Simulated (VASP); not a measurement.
# Mg3Zr (Fm-3m) in VASP: a series of runs, part 2 of 2

VASP 6.6.1. Earlier steps stand in the parts before.

### Step 3. Single point, r2SCAN (strained)

Contents of POSCAR:

```
Mg3Zr
1.0
    0.0000000000      3.6844778906      3.6844778906
    3.6844778906      0.0000000000      3.6844778906
    3.6844778906      3.6844778906      0.0000000000
Mg Zr
3 1
Direct
    0.0000000000      0.0000000000      0.0000000000
    0.2500000000      0.2500000000      0.2500000000
    0.7500000000      0.7500000000      0.7500000000
    0.5000000000      0.5000000000      0.5000000000
```

Contents of INCAR.step1:

```
  PREC = Accurate
  ENCUT = 520
  ISMEAR = 0
  SIGMA = 0.1
  LREAL = F
  LASPH = T
  NELM = 80
  NBANDS = 17
  GGA = PE
  ALGO = Normal
  EDIFF = 1E-4
  LWAVE = T
  LCHARG = F
```

Contents of INCAR.step2:

```
  PREC = Accurate
  ENCUT = 520
  EDIFF = 1E-7
  ISMEAR = 0
  SIGMA = 0.1
  LREAL = F
  LASPH = T
  NELM = 80
  ALGO = Normal
  ISIF = 2
  LWAVE = F
  LCHARG = F
  METAGGA = R2SCAN
  LMIXTAU = T
  NBANDS = 17
  ISTART = 1
```

Contents of KPOINTS:

```
Automatic mesh
0
Gamma
  10 10 10
```

Potentials or basis: VASP PAW PBE potentials, release 64 (Mg, Zr_sv).

The run is started by

```console
cat potpaw_PBE.64/Mg/POTCAR potpaw_PBE.64/Zr_sv/POTCAR > POTCAR
cp INCAR.step1 INCAR
mpirun -np 1 vasp_std > vasp.out
cp INCAR.step2 INCAR
mpirun -np 1 vasp_std > vasp.out
```

OUTCAR:

```text
PREC = Accurate
   ENCUT = 520
   EDIFF = 1E-7
   ISMEAR = 0
   LREAL = F
   LASPH = T
   NELM = 80
   ISIF = 2
   METAGGA = R2SCAN
   ISTART = 1

 ion  position               nearest neighbor table
   1  0.000  0.000  0.000-   3 3.19   3 3.19   3 3.19   2 3.19   3 3.19   2 3.19   2 3.19   2 3.19
                             4 3.68   4 3.68   4 3.68   4 3.68   4 3.68   4 3.68
   2  0.250  0.250  0.250-   1 3.19   1 3.19   1 3.19   1 3.19   4 3.19   4 3.19   4 3.19   4 3.19

   3  0.750  0.750  0.750-   4 3.19   4 3.19   4 3.19   1 3.19   4 3.19   1 3.19   1 3.19   1 3.19

   4  0.500  0.500  0.500-   2 3.19   2 3.19   2 3.19   2 3.19   3 3.19   3 3.19   3 3.19   3 3.19
                             1 3.68   1 3.68   1 3.68   1 3.68   1 3.68   1 3.68

  LATTYP: Found a face centered cubic cell.
 ALAT       =     7.3689557812

  Lattice vectors:

 A1 = (   0.0000000000,   3.6844778906,   3.6844778906)
 A2 = (   3.6844778906,   0.0000000000,   3.6844778906)
 A3 = (   3.6844778906,   3.6844778906,   0.0000000000)

Analysis of symmetry for initial positions (statically):
=====================================================================
 Subroutine PRICEL returns:
 Original cell was already a primitive cell.

 Routine SETGRP: Setting up the symmetry group for a
 face centered cubic supercell.

 Subroutine GETGRP returns: Found 48 space group operations
 (whereof 48 operations were pure point group operations)
 out of a pool of 48 trial point group operations.

The static configuration has the point symmetry O_h .

Analysis of symmetry for dynamics (positions and initial velocities):
=====================================================================
 Subroutine PRICEL returns:
 Original cell was already a primitive cell.

 Routine SETGRP: Setting up the symmetry group for a
 face centered cubic supercell.

 Subroutine GETGRP returns: Found 48 space group operations
 (whereof 48 operations were pure point group operations)
 out of a pool of 48 trial point group operations.
[... 126 lines left out ...]
  volume/ion in A,a.u.               =      25.01       168.77
  Fermi-wavevector in a.u.,A,eV,Ry     =   0.924229  1.746540 11.622093  0.854200
  Thomas-Fermi vector in A             =   2.049952
   LORBIT       =      0    0 simple, 1 ext, 2 COOP (PROOUT), +10 PAW based schemes
   METAGGA = R2SCAN    functional components
   LHFCALC =     F    Hartree Fock is set to
   AEXX    =    0.0000 exact exchange contribution
   IVDW    =     0    specifies the selected vdW correction
   LEPSILON=     F    determine dielectric tensor
   LRPA    =     F    only Hartree local field effects (RPA)
 non-spin polarized calculation
 Gauss-broadening in eV      SIGMA  =   0.10
  energy-cutoff  :      520.00
  volume of cell :      100.04
 maximum number of plane-waves:      2733
   NGX = 19   NGY = 19   NGZ = 19

 number of electron      18.0000000 magnetization

 Free energy of the ion-electron system (eV)
  ---------------------------------------------------
  ext. energy  EPLUGINS =         0.00000000
  ---------------------------------------------------
  free energy    TOTEN  =       -34.48684817 eV

  energy without entropy =      -34.47511282  energy(sigma->0) =      -34.48098050

 E-fermi :   3.6554     XC(G=0):  -9.5078

 val. band max:        3.6147739865   @ k =   0.2000   0.0000   0.0000
 cond. band min:       3.6833442111   @ k =  -0.3000   0.3000   0.0000
 fundamental gap:      0.0685702246
 Fermi energy:         3.6553655515

 k-point     1 :       0.0000    0.0000    0.0000
  band No.  band energies     occupation
      1     -47.8066      2.00000
      2     -25.1089      2.00000
      3     -25.1089      2.00000
      4     -25.1089      2.00000
      5      -3.0465      2.00000
      6       2.5900      2.00000
[... 457 lines left out ...]
      4     -25.1104      2.00000
      5      -1.4872      2.00000
      6       1.2687      2.00000
[... 9 lines left out ...]
     16       9.0904      0.00000
     17       9.1901      0.00000

 [... further k-points ...]

------------------------ aborting loop because EDIFF is reached ----------------------------------------

  FORCE on cell =-STRESS in cart. coord.  units (eV):
  Direction    XX          YY          ZZ          XY          YZ          ZX
  --------------------------------------------------------------------------------------
  -------------------------------------------------------------------------------------
  Total       -3.8311447     -3.8311447     -3.8311447     -0.0000000     -0.0000000      0.0000000
  in kB      -61.3594246    -61.3594246    -61.3594246     -0.0000000     -0.0000000      0.0000000
  external PRESSURE =     -61.3594246 kB  Pullay stress =       0.0000000 kB

 VOLUME and BASIS-vectors are now :
 -----------------------------------------------------------------------------
  energy-cutoff  :      520.00
  volume of cell :      100.04
      direct lattice vectors                 reciprocal lattice vectors
     0.000000000  3.684477891  3.684477891    -0.135704438  0.135704438  0.135704438
     3.684477891  0.000000000  3.684477891     0.135704438 -0.135704438  0.135704438
     3.684477891  3.684477891  0.000000000     0.135704438  0.135704438 -0.135704438

 POSITION                                       TOTAL-FORCE (eV/Angst)
 -----------------------------------------------------------------------------------
      0.00000      0.00000      0.00000        -0.000000     -0.000000     -0.000000
      1.84224      1.84224      1.84224         0.000000      0.000000     -0.000000
      5.52672      5.52672      5.52672        -0.000000     -0.000000      0.000000
      3.68448      3.68448      3.68448        -0.000000     -0.000000     -0.000000
 -----------------------------------------------------------------------------------
    total drift:                               -0.000000     -0.000000      0.000000

  FREE ENERGIE OF THE ION-ELECTRON SYSTEM (eV)
  ---------------------------------------------------
  free  energy   TOTEN  =       -34.4868481716 eV

  energy  without entropy=      -34.4751128222  energy(sigma->0) =      -34.48098050
```

OSZICAR.step1:

```text
N       E                     dE             d eps       ncg     rms          rms(c)
DAV:   1     0.987266677249E+02    0.98727E+02   -0.79836E+03  1622   0.882E+02
DAV:   2    -0.570457200113E+01   -0.10443E+03   -0.10153E+03  2059   0.211E+02
DAV:   3    -0.128392455801E+02   -0.71347E+01   -0.70388E+01  2800   0.424E+01
DAV:   4    -0.131144127942E+02   -0.27517E+00   -0.27406E+00  2092   0.703E+00
DAV:   5    -0.131198264679E+02   -0.54137E-02   -0.54125E-02  2441   0.918E-01    0.600E+00
DAV:   6    -0.124012161262E+02    0.71861E+00   -0.30635E+00  1868   0.796E+00    0.160E+00
DAV:   7    -0.123859538686E+02    0.15262E-01   -0.17423E-01  1852   0.219E+00    0.109E+00
DAV:   8    -0.123738478090E+02    0.12106E-01   -0.23697E-02  1985   0.105E+00    0.194E-01
DAV:   9    -0.123735931428E+02    0.25467E-03   -0.15723E-03  2102   0.230E-01    0.836E-02
DAV:  10    -0.123735405195E+02    0.52623E-04   -0.11984E-04  1095   0.715E-02
   1 F= -.12373541E+02 E0= -.12366754E+02  d E =-.135736E-01
```

It took 4.8 min on 1 thread of AMD EPYC 7R13 (Zen 3), shared host; peak memory 0.27 GiB.

Results:

```
Free energy            : -34.4868 eV
Pressure               : -6.1 GPa
Band gap on the k mesh : zero (bands 9 and 10 overlap by 0.79 eV)
```

Levels at points of the mesh, in eV from the Fermi level:
| k point | band 6 | band 7 | band 8 | band 9 | band 10 | band 11 | band 12 | band 13 |
| --- | --- | --- | --- | --- | --- | --- | --- | --- |
| (0.00, 0.00, 0.00) | -1.07 | -1.07 | -1.07 | 0.20 | 0.20 | 1.92 | 1.92 | 1.92 |
| (0.50, 0.00, 0.00) | -4.42 | -1.18 | -1.18 | 0.25 | 0.62 | 0.62 | 1.40 | 1.40 |
| (0.50, 0.50, 0.00) | -3.64 | -2.27 | -0.99 | -0.99 | -0.47 | 0.67 | 0.67 | 0.86 |

Caveat: the cell differs from its parent crystal (strained); the cell stands under tension; the PAW data sets were made with another functional, which shifts forces and pressure a little.

The gap in the log of VASP goes by the Fermi energy; the results here count the filled bands.